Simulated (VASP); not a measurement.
# MgRh (Pm-3m) in VASP: further runs

MgRh is run at these levels: PBEsol; tasks: single point, relaxation of cell and atoms.

Everything below comes from runs of VASP 6.6.1. Logs are shortened: lines on timing, memory, paths and dates and some standing lists are left out, and cuts for length are marked.

## (1) The cell of the first run

It takes space group Pm-3m (No. 221, cubic). Conventional cell: a = 3.076 Å, b = 3.076 Å, c = 3.076 Å, α = 90.00°, β = 90.00°, γ = 90.00°. Mg (site symmetry m-3m) has 8 Rh at 2.66 Å and 6 Mg at 3.08 Å within 3.5 Å. Within 3.5 Å of Rh (site symmetry m-3m) lie 8 Mg at 2.66 Å and 6 Rh at 3.08 Å.

## (2) Single point, PBEsol

The input, INCAR:

```
PREC = Accurate
ENCUT = 520
EDIFF = 1E-7
ISMEAR = -1
SIGMA = 0.1
LREAL = F
LASPH = T
NELM = 80
ALGO = Normal
ISIF = 2
LWAVE = F
LCHARG = F
GGA = PS
NBANDS = 16
```

The input, KPOINTS:

```
Automatic mesh
0
Gamma
  16 16 16
```

The input, POSCAR:

```
MgRh
1.0
    3.0759060467      0.0000000000      0.0000000000
    0.0000000000      3.0759060467      0.0000000000
    0.0000000000      0.0000000000      3.0759060467
Mg Rh
1 1
Direct
    0.0000000000      0.0000000000      0.0000000000
    0.5000000000      0.5000000000      0.5000000000
```

Potentials or basis: VASP PAW PBE potentials, release 64 (Mg, Rh_pv).

Started as:

```console
cat potpaw_PBE.64/Mg/POTCAR potpaw_PBE.64/Rh_pv/POTCAR > POTCAR
mpirun -np 1 vasp_std > vasp.out
```

OUTCAR:

```text
PREC = Accurate
   ENCUT = 520
   EDIFF = 1E-7
   ISMEAR = -1
   LREAL = F
   LASPH = T
   NELM = 80
   ISIF = 2
   GGA = PS

 ion  position               nearest neighbor table
   1  0.000  0.000  0.000-   2 2.66   2 2.66   2 2.66   2 2.66   2 2.66   2 2.66   2 2.66   2 2.66

   2  0.500  0.500  0.500-   1 2.66   1 2.66   1 2.66   1 2.66   1 2.66   1 2.66   1 2.66   1 2.66

  LATTYP: Found a simple cubic cell.
 ALAT       =     3.0759060467

  Lattice vectors:

 A1 = (   3.0759060467,   0.0000000000,   0.0000000000)
 A2 = (   0.0000000000,   3.0759060467,   0.0000000000)
 A3 = (   0.0000000000,   0.0000000000,   3.0759060467)

Analysis of symmetry for initial positions (statically):
=====================================================================
 Subroutine PRICEL returns:
 Original cell was already a primitive cell.

 Routine SETGRP: Setting up the symmetry group for a
 simple cubic supercell.

 Subroutine GETGRP returns: Found 48 space group operations
 (whereof 48 operations were pure point group operations)
 out of a pool of 48 trial point group operations.

The static configuration has the point symmetry O_h .

Analysis of symmetry for dynamics (positions and initial velocities):
=====================================================================
 Subroutine PRICEL returns:
 Original cell was already a primitive cell.

 Routine SETGRP: Setting up the symmetry group for a
 simple cubic supercell.

 Subroutine GETGRP returns: Found 48 space group operations
 (whereof 48 operations were pure point group operations)
 out of a pool of 48 trial point group operations.

The dynamic configuration has the point symmetry O_h .

 Subroutine INISYM returns: Found 48 space group operations
 (whereof 48 operations are pure point group operations),
 and found     1 'primitive' translations

----------------------------------------------------------------------------------------

                                     Primitive cell

  volume of cell :      29.1018

  direct lattice vectors                    reciprocal lattice vectors
     3.075906047  0.000000000  0.000000000     0.325107459  0.000000000  0.000000000
     0.000000000  3.075906047  0.000000000     0.000000000  0.325107459  0.000000000
     0.000000000  0.000000000  3.075906047     0.000000000  0.000000000  0.325107459

  length of vectors
     3.075906047  3.075906047  3.075906047     0.325107459  0.325107459  0.325107459

  position of ions in fractional coordinates (direct lattice)
[... 79 lines left out ...]
   EDIFF  = 0.1E-06   stopping-criterion for ELM
   LREAL  =      F    real-space projection
   EDIFFG = 0.1E-05   stopping-criterion for IOM
   NSW    =      0    number of steps for IOM
   IBRION =     -1    ionic relax: 0-MD 1-quasi-New 2-CG
   NFREE  =      0    steps in history (QN), initial steepest desc. (CG)
   ISIF   =      2    stress and relaxation
   ISYM   =      2    0-nonsym 1-usesym 2-fastsym
   POTIM  = 0.5000    time-step for ionic-motion
   TEBEG  =    0.0;   TEEND  =   0.0 temperature during run
   PSTRESS=    0.0 pullay stress
   NELECT =      17.0000    total number of electrons
   NUPDOWN=      -1.0000    fix difference up-down
   EMIN   =  10.00;   EMAX   =-10.00  energy-range for DOS
   EFERMI =   0.00;   METHOD = LEGACY
   ISMEAR =    -1;   SIGMA  =   0.10  broadening in eV -4-tet -1-fermi 0-gaus
   EFERMI_NEDOS =   21; number of points for ismear=-14 and -15
   IALGO  =     38    algorithm
   IMIX   =      4    mixing-type and parameters
     AMIX     =   0.40;   BMIX     =  1.00
     AMIX_MAG =   1.60;   BMIX_MAG =  1.00
  volume/ion in A,a.u.               =      14.55        98.19
  Fermi-wavevector in a.u.,A,eV,Ry     =   1.368521  2.586129 25.481660  1.872849
  Thomas-Fermi vector in A             =   2.494478
   LORBIT       =      0    0 simple, 1 ext, 2 COOP (PROOUT), +10 PAW based schemes
   GGA     = PS    functional components
   LHFCALC =     F    Hartree Fock is set to
   AEXX    =    0.0000 exact exchange contribution
   IVDW    =     0    specifies the selected vdW correction
   LEPSILON=     F    determine dielectric tensor
   LRPA    =     F    only Hartree local field effects (RPA)
 non-spin polarized calculation
  energy-cutoff  :      520.00
  volume of cell :       29.10
 maximum number of plane-waves:       808
 NGX is ok and might be reduce to    24
   NGX = 11   NGY = 11   NGZ = 11

 number of electron      17.0000009 magnetization

 Free energy of the ion-electron system (eV)
  ---------------------------------------------------
  ext. energy  EPLUGINS =         0.00000000
  ---------------------------------------------------
  free energy    TOTEN  =       -10.65264779 eV

  energy without entropy =      -10.60768825  energy(sigma->0) =      -10.63016802

 E-fermi :   6.8612     XC(G=0): -11.9314

 val. band max:        6.8462737320   @ k =   0.4375   0.3750   0.3125
 cond. band min:       6.8635317509   @ k =   0.5000   0.4375   0.3750
 fundamental gap:      0.0172580189
 Fermi energy:         6.8611850961

 k-point     1 :       0.0000    0.0000    0.0000
  band No.  band energies     occupation
      1     -38.3024      2.00000
      2     -38.3024      2.00000
      3     -38.3024      2.00000
      4      -0.2732      2.00000
      5       3.8307      2.00000
      6       3.8307      2.00000
[... 433 lines left out ...]
      3     -38.2934      2.00000
      4       2.8761      2.00000
      5       3.9176      2.00000
      6       4.4899      2.00000
[... 8 lines left out ...]
     15      22.1820      0.00000
     16      24.2534      0.00000

 [... further k-points ...]

------------------------ aborting loop because EDIFF is reached ----------------------------------------

  FORCE on cell =-STRESS in cart. coord.  units (eV):
  Direction    XX          YY          ZZ          XY          YZ          ZX
  --------------------------------------------------------------------------------------
  -------------------------------------------------------------------------------------
  Total        0.2051369      0.2051369      0.2051369      0.0000000      0.0000000      0.0000000
  in kB       11.2936724     11.2936724     11.2936724      0.0000000      0.0000000      0.0000000
  external PRESSURE =      11.2936724 kB  Pullay stress =       0.0000000 kB

 VOLUME and BASIS-vectors are now :
 -----------------------------------------------------------------------------
  energy-cutoff  :      520.00
  volume of cell :       29.10
      direct lattice vectors                 reciprocal lattice vectors
     3.075906047  0.000000000  0.000000000     0.325107459  0.000000000  0.000000000
     0.000000000  3.075906047  0.000000000     0.000000000  0.325107459  0.000000000
     0.000000000  0.000000000  3.075906047     0.000000000  0.000000000  0.325107459

 POSITION                                       TOTAL-FORCE (eV/Angst)
 -----------------------------------------------------------------------------------
      0.00000      0.00000      0.00000         0.000000      0.000000      0.000000
      1.53795      1.53795      1.53795         0.000000      0.000000      0.000000
 -----------------------------------------------------------------------------------
    total drift:                                0.000000     -0.000000     -0.000000

  FREE ENERGIE OF THE ION-ELECTRON SYSTEM (eV)
  ---------------------------------------------------
  free  energy   TOTEN  =       -10.6526477856 eV

  energy  without entropy=      -10.6076882538  energy(sigma->0) =      -10.63016802
```

Run time: 25 s. Hardware: 1 thread of Intel Xeon 6975P-C (Granite Rapids), shared host; peak memory 0.2 GiB.

Results:

```yaml
Free_energy: -10.6526 eV
Pressure: 1.1 GPa
Band_gap_on_the_k_mesh: zero (an odd number of electrons rules out a gap without spin polarisation)
```

Levels at points of the mesh, in eV from the Fermi level:
| k point | band 6 | band 7 | band 8 | band 9 | band 10 | band 11 | band 12 | band 13 |
| --- | --- | --- | --- | --- | --- | --- | --- | --- |
| (0.00, 0.00, 0.00) | -3.03 | -0.21 | -0.21 | -0.21 | 8.43 | 8.43 | 8.43 | 11.59 |
| (0.50, 0.00, 0.00) | -2.51 | -1.29 | -1.29 | -0.07 | 1.74 | 9.26 | 11.85 | 11.85 |
| (0.50, 0.50, 0.00) | -1.14 | -1.14 | 0.67 | 0.67 | 0.69 | 4.65 | 7.56 | 14.71 |
| (0.50, 0.50, 0.50) | -3.22 | 0.75 | 0.75 | 4.59 | 4.59 | 4.59 | 7.67 | 9.34 |

Caveat: the PAW data sets were made with another functional, which shifts forces and pressure a little.

## (3) Single point, PBEsol

This run uses another cell than the first one, of 14.66 Å³/atom.

The input, INCAR:

```
SYSTEM = MgRh
PREC = Accurate
ENCUT = 520
EDIFF = 1E-6
ISMEAR = -1
SIGMA = 0.1
LREAL = .FALSE.
LASPH = .TRUE.
NELM = 100
ALGO = Normal
ISIF = 2
LWAVE = .FALSE.
LCHARG = .FALSE.
GGA = PS
NBANDS = 16
```

The input, KPOINTS:

```
regular mesh
0
G
  16 16 16
  0 0 0
```

The input, POSCAR:

```
MgRh
1.0
    3.0838921003      0.0000000000      0.0000000000
    0.0000000000      3.0838921003      0.0000000000
    0.0000000000      0.0000000000      3.0838921003
Mg Rh
1 1
Direct
    0.0000000000      0.0000000000      0.0000000000
    0.5000000000      0.5000000000      0.5000000000
```

Potentials or basis: VASP PAW PBE potentials, release 64 (Mg, Rh_pv).

Started as:

```console
cat potpaw_PBE.64/Mg/POTCAR potpaw_PBE.64/Rh_pv/POTCAR > POTCAR
mpirun -np 1 vasp_std > vasp.out
```

OUTCAR:

```text
SYSTEM = MgRh
   PREC = Accurate
   ENCUT = 520
   EDIFF = 1E-6
   ISMEAR = -1
   LREAL = .FALSE.
   LASPH = .TRUE.
   NELM = 100
   ISIF = 2
   GGA = PS

 ion  position               nearest neighbor table
   1  0.000  0.000  0.000-   2 2.67   2 2.67   2 2.67   2 2.67   2 2.67   2 2.67   2 2.67   2 2.67

   2  0.500  0.500  0.500-   1 2.67   1 2.67   1 2.67   1 2.67   1 2.67   1 2.67   1 2.67   1 2.67

  LATTYP: Found a simple cubic cell.
 ALAT       =     3.0838921003

  Lattice vectors:

 A1 = (   3.0838921003,   0.0000000000,   0.0000000000)
 A2 = (   0.0000000000,   3.0838921003,   0.0000000000)
 A3 = (   0.0000000000,   0.0000000000,   3.0838921003)

Analysis of symmetry for initial positions (statically):
=====================================================================
 Subroutine PRICEL returns:
 Original cell was already a primitive cell.

 Routine SETGRP: Setting up the symmetry group for a
 simple cubic supercell.

 Subroutine GETGRP returns: Found 48 space group operations
 (whereof 48 operations were pure point group operations)
 out of a pool of 48 trial point group operations.

The static configuration has the point symmetry O_h .
[... 160 lines left out ...]

 E-fermi :   6.7774     XC(G=0): -11.8912

 val. band max:        6.7622148418   @ k =   0.4375   0.3750   0.3125
 cond. band min:       6.7792302402   @ k =   0.5000   0.4375   0.3750
 fundamental gap:      0.0170153984
 Fermi energy:         6.7774377558

 k-point     1 :       0.0000    0.0000    0.0000
  band No.  band energies     occupation
      1     -38.3796      2.00000
      2     -38.3796      2.00000
      3     -38.3796      2.00000
      4      -0.3196      2.00000
      5       3.7823      2.00000
      6       3.7823      2.00000
[... 433 lines left out ...]
      3     -38.3709      2.00000
      4       2.8213      2.00000
      5       3.8512      2.00000
      6       4.4334      2.00000
[... 8 lines left out ...]
     15      22.0005      0.00000
     16      24.0872      0.00000

 [... further k-points ...]

------------------------ aborting loop because EDIFF is reached ----------------------------------------

  FORCE on cell =-STRESS in cart. coord.  units (eV):
  Direction    XX          YY          ZZ          XY          YZ          ZX
  --------------------------------------------------------------------------------------
  -------------------------------------------------------------------------------------
  Total        0.0196412      0.0196412      0.0196412      0.0000000      0.0000000      0.0000000
  in kB        1.0729526      1.0729526      1.0729526      0.0000000      0.0000000      0.0000000
  external PRESSURE =       1.0729526 kB  Pullay stress =       0.0000000 kB

 VOLUME and BASIS-vectors are now :
 -----------------------------------------------------------------------------
  energy-cutoff  :      520.00
  volume of cell :       29.33
      direct lattice vectors                 reciprocal lattice vectors
     3.083892100  0.000000000  0.000000000     0.324265560  0.000000000  0.000000000
     0.000000000  3.083892100  0.000000000     0.000000000  0.324265560  0.000000000
     0.000000000  0.000000000  3.083892100     0.000000000  0.000000000  0.324265560

 POSITION                                       TOTAL-FORCE (eV/Angst)
 -----------------------------------------------------------------------------------
      0.00000      0.00000      0.00000         0.000000      0.000000      0.000000
      1.54195      1.54195      1.54195         0.000000      0.000000      0.000000
 -----------------------------------------------------------------------------------
    total drift:                                0.000000     -0.000000     -0.000000

  FREE ENERGIE OF THE ION-ELECTRON SYSTEM (eV)
  ---------------------------------------------------
  free  energy   TOTEN  =       -10.6536019409 eV

  energy  without entropy=      -10.6082043112  energy(sigma->0) =      -10.63090313
```

OSZICAR:

```text
N       E                     dE             d eps       ncg     rms          rms(c)
DAV:   1     0.120201591091E+03    0.12020E+03   -0.99998E+03  5688   0.102E+03
DAV:   2    -0.917037480685E+01   -0.12937E+03   -0.12284E+03  5936   0.295E+02
DAV:   3    -0.110087625969E+02   -0.18384E+01   -0.18346E+01  6456   0.383E+01
DAV:   4    -0.110194530328E+02   -0.10690E-01   -0.10690E-01  6200   0.297E+00
DAV:   5    -0.110196131174E+02   -0.16008E-03   -0.16008E-03  6592   0.371E-01    0.641E+00
DAV:   6    -0.107710920470E+02    0.24852E+00   -0.14126E+00  5688   0.135E+01    0.208E+00
DAV:   7    -0.106673495517E+02    0.10374E+00   -0.19422E-01  5664   0.523E+00    0.124E+00
DAV:   8    -0.106538670273E+02    0.13483E-01   -0.72953E-03  6416   0.695E-01    0.106E-01
DAV:   9    -0.106536199570E+02    0.24707E-03   -0.35687E-04  6752   0.172E-01    0.555E-02
DAV:  10    -0.106536021900E+02    0.17767E-04   -0.13016E-05  6608   0.373E-02    0.396E-03
DAV:  11    -0.106536019409E+02    0.24907E-06   -0.57446E-07  4384   0.866E-03
   1 F= -.10653602E+02 E0= -.10630903E+02  d E =-.453976E-01
```

stdout:

```text
POSCAR found type information on POSCAR MgRh
 POSCAR found :  2 types and       2 ions
 scaLAPACK will be used
 -----------------------------------------------------------------------------
|                                                                             |
|                                                                             |
|     You enforced a specific xc type in the INCAR file but a different       |
|     I HOPE YOU KNOW WHAT YOU ARE DOING!                                     |
|                                                                             |
 -----------------------------------------------------------------------------

 LDA part: xc-table for (Slater+PW92), standard interpolation
 POSCAR, INCAR and KPOINTS ok, starting setup
 FFT: planning ... GRIDC
 FFT: planning ... GRID_SOFT
 FFT: planning ... GRID
 WAVECAR not read
 entering main loop
```

Run time: 21 s. Hardware: 1 thread of Intel Xeon 6975P-C (Granite Rapids), shared host; peak memory 0.2 GiB.

Results:

```
Free energy            : -10.6536 eV
Pressure               : 0.1 GPa
Band gap on the k mesh : zero (an odd number of electrons rules out a gap without spin polarisation)
```

Levels at points of the mesh, in eV from the Fermi level:
```
           k point  band 7  band 8  band 9  band 10  band 11  band 12
(0.00, 0.00, 0.00)   -0.21   -0.21   -0.21     8.38     8.38     8.38
(0.50, 0.00, 0.00)   -1.28   -1.28   -0.07     1.72     9.25    11.80
(0.50, 0.50, 0.00)   -1.12    0.67    0.67     0.68     4.60     7.49
(0.50, 0.50, 0.50)    0.74    0.74    4.57     4.57     4.57     7.61
```

Caveat: the PAW data sets were made with another functional, which shifts forces and pressure a little.

## (4) Relaxation of cell and atoms, PBEsol, target pressure 1 GPa, at which the enthalpy is minimised

This run uses another cell than the first one, of 14.66 Å³/atom.

The input, INCAR:

```
  PREC = Accurate
  ENCUT = 600
  EDIFF = 1E-6
  ISMEAR = -1
  SIGMA = 0.1
  LREAL = F
  LASPH = T
  NELM = 100
  ALGO = Normal
  ISIF = 3
  LWAVE = F
  LCHARG = F
  GGA = PS
  IBRION = 2
  NSW = 100
  EDIFFG = -0.002
  PSTRESS = 10.0
```

The input, KPOINTS:

```
regular mesh
0
Gamma
  16 16 16
```

POSCAR is that of step 3.

Started as:

```console
cat potpaw_PBE.64/Mg/POTCAR potpaw_PBE.64/Rh_pv/POTCAR > POTCAR
mpirun -np 1 vasp_std > vasp.out
```

Wall time 74 s (1 thread of Intel Xeon 6975P-C (Granite Rapids), shared host); peak memory 0.22 GiB.

It converged, with:

| Property | Result |
| --- | --- |
| Free energy | -10.6532 eV |
| Relaxed volume | 14.56 Å³/atom |
| Relaxed cell | a = 3.076 Å, b = 3.076 Å, c = 3.076 Å, α = 90.00°, β = 90.00°, γ = 90.00° |
| Space group after relaxing (to 0.1 Å) | Pm-3m (No. 221) |
| Energy change on relaxing (the run minimises the enthalpy) | +0.4 meV/atom |
| Ionic steps | 4 |
| Pressure after relaxing | 1.0 GPa |
| Band gap on the k mesh | zero (an odd number of electrons rules out a gap without spin polarisation) |

The path:
| step | energy change (eV) | largest force (eV/Å) | pressure (GPa) | volume (Å³) |
| --- | --- | --- | --- | --- |
| 1 | 0.0000 | 0.0000 | 0.05 | 29.33 |
| 2 | 0.0020 | 0.0000 | 1.72 | 28.96 |
| 3 | 0.0007 | 0.0000 | 0.97 | 29.12 |
| 4 | 0.0007 | 0.0000 | 1.02 | 29.11 |

Final structure:
```
Mg Rh
1.0
     3.07627    0.00000    0.00000
     0.00000    3.07627    0.00000
     0.00000    0.00000    3.07627
Mg Rh
1 1
Direct
  0.00000 0.00000 0.00000
  0.50000 0.50000 0.50000
```

Levels at points of the mesh, in eV from the Fermi level:
```
           k point  band 6  band 7  band 8  band 9  band 10  band 11  band 12
(0.00, 0.00, 0.00)   -3.03   -0.21   -0.21   -0.21     8.42     8.42     8.42
(0.50, 0.00, 0.00)   -2.51   -1.29   -1.29   -0.07     1.74     9.26    11.85
(0.50, 0.50, 0.00)   -1.14   -1.14    0.67    0.67     0.69     4.65     7.56
(0.50, 0.50, 0.50)   -3.22    0.75    0.75    4.59     4.59     4.59     7.67
```

Caveat: the cell is relaxed towards a set pressure, so the run minimises the enthalpy, not the energy; the PAW data sets were made with another functional, which shifts forces and pressure a little.

[end of part 1 of 2]
